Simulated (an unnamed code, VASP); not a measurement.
**PtS (Cooperite): VASP beside the unnamed code**

Wanted: the spread between two codes on one cell, functional and k mesh.

Method: plane waves, with VASP 6.6.1 beside it; single point at PBEsol, in the unnamed code.

### Step 1. Set-up

Symmetry: P4_2/mmc, No. 131, tetragonal system. Conventional cell: a = 3.470 Å, b = 3.470 Å, c = 6.100 Å, α = 90.00°, β = 90.00°, γ = 90.00°. Pt has 4 S at 2.31 Å nearest. S has 4 Pt at 2.31 Å nearest. Farther neighbours and most contacts between anions are not listed.

As a file:

```xyz
4
Lattice="3.4700 0.0000 0.0000 0.0000 3.4700 0.0000 0.0000 0.0000 6.1000" Properties=species:S:1:pos:R:3 pbc="T T T"
Pt    1.7350    0.0000    3.0500
Pt    0.0000    1.7350    0.0000
S     0.0000    0.0000    4.5750
S     0.0000    0.0000    1.5250
```

### Step 2. VASP: single point, PBEsol

A single point gives forces, pressure and levels at one fixed geometry, so differences don't come from the geometry; what else differs is listed under the comparison.

Lines of VASP's logs that name or quote its potential files are left out.

Input file INCAR:

```
SYSTEM = PtS
PREC = Accurate
ENCUT = 400
EDIFF = 1E-05
NELM = 100
ISMEAR = 0
SIGMA = 0.05
LREAL = .FALSE.
ALGO = Normal
GGA = PS
NBANDS = 22
LASPH = .TRUE.
LORBIT = 11
LWAVE = .FALSE.
LCHARG = .FALSE.
KPAR = 4
```

Input file POSCAR:

```
PtS
1.0
    3.4700000000      0.0000000000      0.0000000000
    0.0000000000      3.4700000000      0.0000000000
    0.0000000000      0.0000000000      6.1000000000
Pt S
2 2
Direct
    0.5000000000      0.0000000000      0.5000000000
    0.0000000000      0.5000000000      0.0000000000
    0.0000000000      0.0000000000      0.7500000000
    0.0000000000      0.0000000000      0.2500000000
```

Input file KPOINTS:

```
Automatic mesh
0
Gamma
6 6 4
0 0 0
```

Potentials, in the order of the species: Pt and S (PBE family, release 64).

Launch:

```bash
> mpirun -np 4 vasp_std
```

Numbers of over 12 decimals in the logs are rounded to 6 here.

The program printed:

```text
[banner, memory and clock lines left out]
running    4 mpi-ranks, on    1 nodes
 distrk:  each k-point on    1 cores,    4 groups
 distr:  one band on    1 cores,    1 groups

 POSCAR found type information on POSCAR PtS
 POSCAR found :  2 types and       4 ions
|                                                                             |
|               ----> ADVICE to this user running VASP <----                  |
|                                                                             |
|     You enforced a specific xc type in the INCAR file but a different       |
|     [... a line on the potential file left out ...]
|     I HOPE YOU KNOW WHAT YOU ARE DOING!                                     |
|                                                                             |

 LDA part: xc-table for (Slater+PW92), standard interpolation
 POSCAR, INCAR and KPOINTS ok, starting setup
 FFT: planning ... GRIDC
 FFT: planning ... GRID_SOFT
 FFT: planning ... GRID
 WAVECAR not read
 entering main loop
       N       E                     dE             d eps       ncg     rms          rms(c)
DAV:   1     0.146276454613E+03    0.14628E+03   -0.13180E+04  1320   0.108E+03
DAV:   2    -0.181684062086E+02   -0.16444E+03   -0.15234E+03  1564   0.234E+02
DAV:   3    -0.255042469977E+02   -0.73358E+01   -0.72331E+01  1644   0.507E+01
DAV:   4    -0.256132383921E+02   -0.10899E+00   -0.10894E+00  1500   0.702E+00
DAV:   5    -0.256154743113E+02   -0.22359E-02   -0.22356E-02  1658   0.967E-01    0.211E+01
DAV:   6    -0.246040303579E+02    0.10114E+01   -0.35563E+00  1362   0.153E+01    0.108E+01
DAV:   7    -0.245003865718E+02    0.10364E+00   -0.28680E-01  1440   0.468E+00    0.506E+00
DAV:   8    -0.244747118260E+02    0.25675E-01   -0.51259E-02  1542   0.172E+00    0.578E-01
DAV:   9    -0.244737751072E+02    0.93672E-03   -0.40491E-03  1484   0.466E-01    0.320E-01
DAV:  10    -0.244738230758E+02   -0.47969E-04   -0.92938E-04  1500   0.188E-01    0.600E-02
DAV:  11    -0.244737996299E+02    0.23446E-04   -0.52609E-05  1548   0.438E-02    0.314E-02
DAV:  12    -0.244737946355E+02    0.49944E-05   -0.23214E-05  1194   0.288E-02
   1 F= -.24473795E+02 E0= -.24473795E+02  d E =-.209021E-10
```

OUTCAR, selected parts (step 2):

```text
ion  position               nearest neighbor table
   1  0.500  0.000  0.500-   3 2.31   4 2.31   3 2.31   4 2.31
   2  0.000  0.500  0.000-   3 2.31   4 2.31   3 2.31   4 2.31
   3  0.000  0.000  0.750-   1 2.31   2 2.31   2 2.31   1 2.31
   4  0.000  0.000  0.250-   1 2.31   2 2.31   2 2.31   1 2.31

  LATTYP: Found a simple tetragonal cell.
 ALAT       =     3.4700000000
 C/A-ratio  =     1.7579250720

 Subroutine GETGRP returns: Found 16 space group operations
 (whereof  8 operations were pure point group operations)

The static configuration has the point symmetry D_2h.
 The point group associated with its full space group is D_4h.

 Found     30 irreducible k-points:

   k-points           NKPTS =     30   k-points in BZ     NKDIM =     30   number of bands    NBANDS=     22

   dimension x,y,z NGX =    24 NGY =   24 NGZ =   40
   dimension x,y,z NGXF=    48 NGYF=   48 NGZF=   80

   ENCUT  =  400.0 eV  29.40 Ry    5.42 a.u.   5.66  5.66  9.95*2*pi/ulx,y,z

   NELECT =      32.0000    total number of electrons

 k-points in reciprocal lattice and weights: Automatic mesh
   0.00000000  0.00000000  0.00000000       0.007
   0.16666667  0.00000000  0.00000000       0.028
   0.33333333  0.00000000  0.00000000       0.028
   0.50000000  0.00000000  0.00000000       0.014
   0.16666667  0.16666667  0.00000000       0.028
   0.33333333  0.16666667  0.00000000       0.056
   0.50000000  0.16666667  0.00000000       0.028
   0.33333333  0.33333333  0.00000000       0.028
   0.50000000  0.33333333  0.00000000       0.028
[...]
0.50000000  0.33333333  0.50000000       0.028
   0.50000000  0.50000000  0.50000000       0.007

 average (electrostatic) potential at core
       1 -66.8214       2 -66.8214       3 -85.7947       4 -85.7947

 E-fermi :   7.0254

 k-point     1 :       0.0000    0.0000    0.0000
  band No.  band energies     occupation
    ...
     12       4.5861      2.00000
     13       4.6453      2.00000
     14       4.8176      2.00000
     15       4.9545      2.00000
     16       5.2716      2.00000
     17      10.2728      0.00000
     18      10.2728      0.00000
     19      10.4727      0.00000
     20      11.9252      0.00000
     21      13.7603      0.00000
    ...

 k-point     2 :       0.1667    0.0000    0.0000
  band No.  band energies     occupation
    ...
     12       4.6055      2.00000
     13       4.6168      2.00000
     14       5.1166      2.00000
     15       5.4681      2.00000
     16       5.6085      2.00000
     17       9.4521      0.00000
     18      10.0652      0.00000
     19      10.9820      0.00000
     20      11.9842      0.00000
     21      12.6984      0.00000
    ...

 k-point     3 :       0.3333    0.0000    0.0000
  band No.  band energies     occupation
    ...
     12       4.6454      2.00000
     13       4.7968      2.00000
     14       5.6302      2.00000
     15       5.8599      2.00000
     16       6.1681      2.00000
     17       9.2909      0.00000
     18       9.2952      0.00000
     19       9.6515      0.00000
     20      11.6764      0.00000
     21      13.8627      0.00000
    ...

  Total       -0.1575405     -0.1575405     -0.6577678      0.0000000      0.0000000      0.0000000
  in kB       -3.4364823     -3.4364823    -14.3480997      0.0000000      0.0000000      0.0000000
  external PRESSURE =      -7.0736881 kB  Pullay stress =       0.0000000 kB

  energy-cutoff  :      400.00
  volume of cell :       73.45
      direct lattice vectors                 reciprocal lattice vectors
     3.470000000  0.000000000  0.000000000     0.288184438  0.000000000  0.000000000
     0.000000000  3.470000000  0.000000000     0.000000000  0.288184438  0.000000000
     0.000000000  0.000000000  6.100000000     0.000000000  0.000000000  0.163934426

 POSITION                                       TOTAL-FORCE (eV/Angst)
 -----------------------------------------------------------------------------------
      1.73500      0.00000      3.05000         0.000000      0.000000     -0.000000
      0.00000      1.73500      0.00000         0.000000      0.000000     -0.000000
      0.00000      0.00000      4.57500         0.000000      0.000000     -0.000000
      0.00000      0.00000      1.52500         0.000000      0.000000      0.000000
 -----------------------------------------------------------------------------------
    total drift:                                0.000000      0.000000     -0.000000

  FREE ENERGIE OF THE ION-ELECTRON SYSTEM (eV)
  ---------------------------------------------------
  free  energy   TOTEN  =       -24.4737946355 eV

  energy  without entropy=      -24.4737946355  energy(sigma->0) =      -24.47379464

 total charge
# of ion       s       p       d       tot
------------------------------------------
    1        0.710   0.606   8.151   9.467
    2        0.710   0.606   8.151   9.467
    3        1.308   2.330   0.000   3.638
    4        1.308   2.330   0.000   3.638
--------------------------------------------------
tot          4.036   5.873  16.302  26.210

[... 3 further parts left out ...]
```

The run ends at a pressure of -0.71 GPa.

### Step 3. The unnamed code: single point, PBEsol

The unnamed code runs on its default PAW (the set named soft_2) files.

The same cell, functional, mesh and smearing now go to the unnamed code, which takes its cutoff from its data sets.

Input file input.yaml:

```yaml
crystal:
  lattice:
    - [3.47, 0.0, 0.0]
    - [0.0, 3.47, 0.0]
    - [0.0, 0.0, 6.1]
  atoms:
    - { symbol: Pt, position: [0.5, 0.0, 0.5] }
    - { symbol: Pt, position: [0.0, 0.5, 0.0] }
    - { symbol: S, position: [0.0, 0.0, 0.75] }
    - { symbol: S, position: [0.0, 0.0, 0.25] }
hamiltonian:
  xc: pbesol
  pseudopotentials: { kind: paw }
kpoints:
  mp_grid: { grid: [6, 6, 4] }
scf:
  occupations: { method: gaussian, width: 0.05 }
  n_extra_bands: 5
output:
  forces: true
  stress: true
  eigenvalues: true
  write_density: true
  write_potential: true
  elf: true
  volumetric_format: npy
```

Launch:

```bash
> dft run input.yaml --threads 2 --pin off --max-ram 4608MiB --backend cpu --events-out ev --progress --plain --runs-dir out
```

The program printed:

```text
scf.n_extra_bands = 5 over 24 filled bands (N_el = 48.0): the run solves 29 bands
Engine: dft, aarch64-unknown-linux-gnu
Pseudopotentials: kind: paw
Pseudopotential: Pt, paw, valence charge 18, recommended cutoff 420 eV (normal), Pt.paw
Pseudopotential: S, paw, valence charge 6, recommended cutoff 420 eV (normal), S.paw
Functional definition: PBEsol
  exchange = pbesol_x
  correlation = pbesol_c
Crystal: 4 atoms, lattice volume = 73.449 Å³
Basis set: ecut = 420 eV, 1417 PW (Γ), exchange–correlation on 48×48×90 points (8 copies of the dense FFT grid, shifted against one another)
Bands: 29, of which v1, the nominal top of the filled ones, is band 24 counted from 1 (23 counted from 0)
Symmetry: 16 space group operations
Space group: P42/mmc (ITA 131), of the structure as read, at distance tolerance 4.2e-5 Å
k-points: 30 of 144
Non-local potential: Pt, projectors of the file, l = 0: 3, l = 1: 2, l = 2: 2, l = 3: 1
Non-local potential: S, projectors of the file, l = 0: 2, l = 1: 2, l = 2: 2
PAW form: soft (Blöchl's): semilocal exchange-correlation on the pseudo side does not see the compensation charge
PAW frozen core: Pt, regenerated for the run's functional, and the local potential with it (the file was generated under x = pbe(κ = 0.804, μ = 0.219515), c = pbe(β = 0.066725))
PAW frozen core: S, regenerated for the run's functional, and the local potential with it (the file was generated under x = pbe(κ = 0.804, μ = 0.219515), c = pbe(β = 0.066725))
PAW one-centre angular grid: Pt, 590 points (default); XC on 64 Gauss nodes
PAW one-centre angular grid: S, 110 points (default); XC on 64 Gauss nodes
Initial density: superposition of atomic densities (neutral atoms: chi_scale 0, normalization atom), corrected by the library's trained network
Initial wavefunctions: pseudopotential atomic-orbital guess
Functional: x = pbesol(κ = 0.804, μ = 0.123457), c = pbesol(β = 0.046)
SCF iter   1: F=—  HF=-26539.265160 eV  |F-HF|=—  |Δ(HF+E_count)|=         —  Δρ=6.04e-3  dr2=2.93e-2  ethr=1.77e-3  ⟨swp⟩=5.8  Hψ=3694  notcnv=0
preconditioner: auto → none  [insulator: Δε(μ)=0.518 eV  Ē_g=8.879 eV  σ=0.050 eV  W_gap=1.00  n_scr=16 (ndim 8)  ℏωp=24.5 eV  f_vac=0.013  D(μ)=0.00/eV (n_scr^D=0)  ε∞_Penn≈8.6]
SCF iter   2: F=—  HF=-26539.257830 eV  |F-HF|=—  |Δ(HF+E_count)|=   7.33e-3  Δρ=2.29e-3  dr2=2.54e-3  ethr=6.10e-5  ⟨swp⟩=2.1  Hψ=1690  notcnv=0  defer=30
SCF iter   3: F=—  HF=-26539.258038 eV  |F-HF|=—  |Δ(HF+E_count)|=   2.08e-4  Δρ=1.28e-3  dr2=1.32e-3  ethr=5.29e-6  ⟨swp⟩=2.0  Hψ=1310  notcnv=0  defer=30
SCF iter   4: F=—  HF=-26539.257857 eV  |F-HF|=—  |Δ(HF+E_count)|=   1.81e-4  Δρ=5.00e-4  dr2=8.19e-5  ethr=2.75e-6  ⟨swp⟩=2.1  Hψ=1150  notcnv=0  defer=30
SCF iter   5: F=—  HF=-26539.257966 eV  |F-HF|=—  |Δ(HF+E_count)|=   1.10e-4  Δρ=3.48e-5  dr2=3.84e-7  ethr=1.71e-7  ⟨swp⟩=2.3  Hψ=1366  notcnv=0  defer=30
SCF iter   6: F=-26539.257967 eV  HF=-26539.257967 eV  |F-HF|=2.95e-8  |Δ(HF+E_count)|=   7.22e-7  Δρ=9.64e-6  dr2=1.91e-8  ethr=2.08e-10  ⟨swp⟩=12.2  Hψ=6161  notcnv=0
SCF 1 converged in 6 iterations: F = -26539.257967 eV  dr2 = 1.91e-8
  greatest PAW one-centre occupation: 1.000 electrons in one spin orbital (limit 2), on the Pt atom at site 1 (counted from 0), in its partial waves of l = 0
SCF converged after 6 iterations
Free energy (F): -26539.257967 eV
Harris-Foulkes:  -26539.257967 eV  (|F-HF|=2.95e-8)
Internal energy: -26539.257967 eV  (E = F + TS)
E sigma→0 (E₀):  -26539.257967 eV
Fermi energy:    12.673847 eV
--- Per-component energies (eV) ---
  E_band       = -581.637683
  E_kinetic    = 1495.215863
  E_local      = -4826.466081  (includes V_loc(G=0)·N_el)
  E_nonlocal   = 462.026709
  E_hartree    = 1831.358215
  E_xc         = -713.964225
  E_vxc        = -781.007720  (∫ρ·V_xc dr)
  E_paw        = -19801.998164  (= ΣΔE_a)
  E_vpaw       = -594.124555  (= ΣTr[D̂ρ^β])
  E_aug_tail   = 0.000364  (compensation charges beyond the density's cutoff)
  E_ewald      = -4986.128509
  E_core_change = 0.697861  (= ΣΔE_core)
  E_smearing   = -0.000000  (= −TS)
  E_closure    = -0.000000  (closes the sum)
  Σ components = -26539.257967   (vs F -26539.257967, Δ=0.00e0)
--- Forces (eV/Å), atoms counted from 1 ---
  atom   1  Pt     0.00000000     0.00000000     0.00000000
  atom   2  Pt     0.00000000     0.00000000     0.00000000
  atom   3  S      0.00000000     0.00000000    -0.00000000
  atom   4  S     -0.00000000     0.00000000     0.00000000
  max |Σ_I F_I| component: 7.49e-29 eV/Å
--- Stress (GPa, compression-positive) ---
       -0.219302       0.000000       0.000000
        0.000000      -0.219302       0.000000
        0.000000       0.000000      -1.332107
  P = ⅓ Tr σ = -0.5902 GPa (-5.902 kbar)
--- Band table (eV; the first three rows and the last of 30) ---
  k-point 0: bands = [... 20 lower, 10.2669, 10.4607, 10.5780, 10.9377, 15.9332, 15.9332, 16.1143, 17.5369, ... 1 higher]
  k-point 1: bands = [... 20 lower, 10.5304, 10.5639, 11.1982, 11.1982, 14.9881, 14.9881, 16.9036, 17.8995, ... 1 higher]
  k-point 2: bands = [... 20 lower, 10.4184, 10.4184, 12.1258, 12.1258, 13.9317, 13.9317, 18.1399, 18.1399, ... 1 higher]
  k-point 29: bands = [... 20 lower, 11.2926, 11.2926, 12.2173, 12.2173, 14.1683, 14.1683, 15.6746, 15.6746, ... 1 higher]
```

Run time: 2.5 s. Hardware: 2 threads of Arm Neoverse V2, shared host; peak memory 0.35 GiB; 3.9 s of CPU time.

The run ends at a pressure of -0.59 GPa.

### Step 4. Comparison

Known differences besides the potentials themselves: the data sets hold 48 valence electrons in the unnamed code (default PAW (the set named soft_2) files) and 32 in VASP; the cutoff is 420 eV in the unnamed code and 400 eV in VASP; the unnamed code makes its cores anew for this functional, VASP keeps those of its PBE data sets. Total energies have different zeros and are not compared.

Compared:

| quantity | unnamed code | VASP | difference |
| --- | --- | --- | --- |
| pressure (GPa) | -0.59 | -0.71 | +0.12 |
| gap on the k mesh (eV) | 0.481 | 0.413 | +0.067 |

A gap on the mesh is an upper bound, since the band edges may lie between its points; neither run holds spin-orbit coupling, which can move the band edges of a compound of Pt. The unnamed code's pressure holds a Pulay correction of 0.04 GPa; VASP's holds none.

### Step 5. Other set-ups

Further runs change the set-up of one program: the unnamed code's method, potentials or start, or VASP's data sets, cutoff or form of LDA. The table gives the unnamed code less VASP for each quantity, since a change that brings one quantity closer may part another.

| run | pressure (GPa) | gap on the k mesh (eV) |
| --- | --- | --- |
| as above | 0.12 | 0.067 |
| unnamed code's all-electron LAPW method | 0.15 | 0.090 |

The further unnamed-code run took 33 s on 2 threads of Arm Neoverse V2, shared host.

### Step 6. Results

| Property | Result |
| --- | --- |
| difference in gap on the k mesh (single point, PBEsol) | 0.067 eV |

In words: The difference in gap on the k mesh is 0.067 eV (single point, PBEsol), within the 0.08 eV picked in this series as the mark of a large difference. Single point, PBEsol, the unnamed code's all-electron LAPW method: the difference in gap on the k mesh goes from 0.067 to 0.090 eV. How closely two codes agree says nothing of how well the functional describes the real material.

[Lines on the potential files, build, host, timing and source positions are cut from VASP's logs without a mark.]

[Logs are printed without paths, hosts, clocks, repeated set-up lines and the standing remarks that a program may print on its own settings, such as how far it seeks lower states.]

[Hosts, paths, dates, database ids (printed as entryN), source tags and the programs' standing remarks are cut or masked in the printed files.]
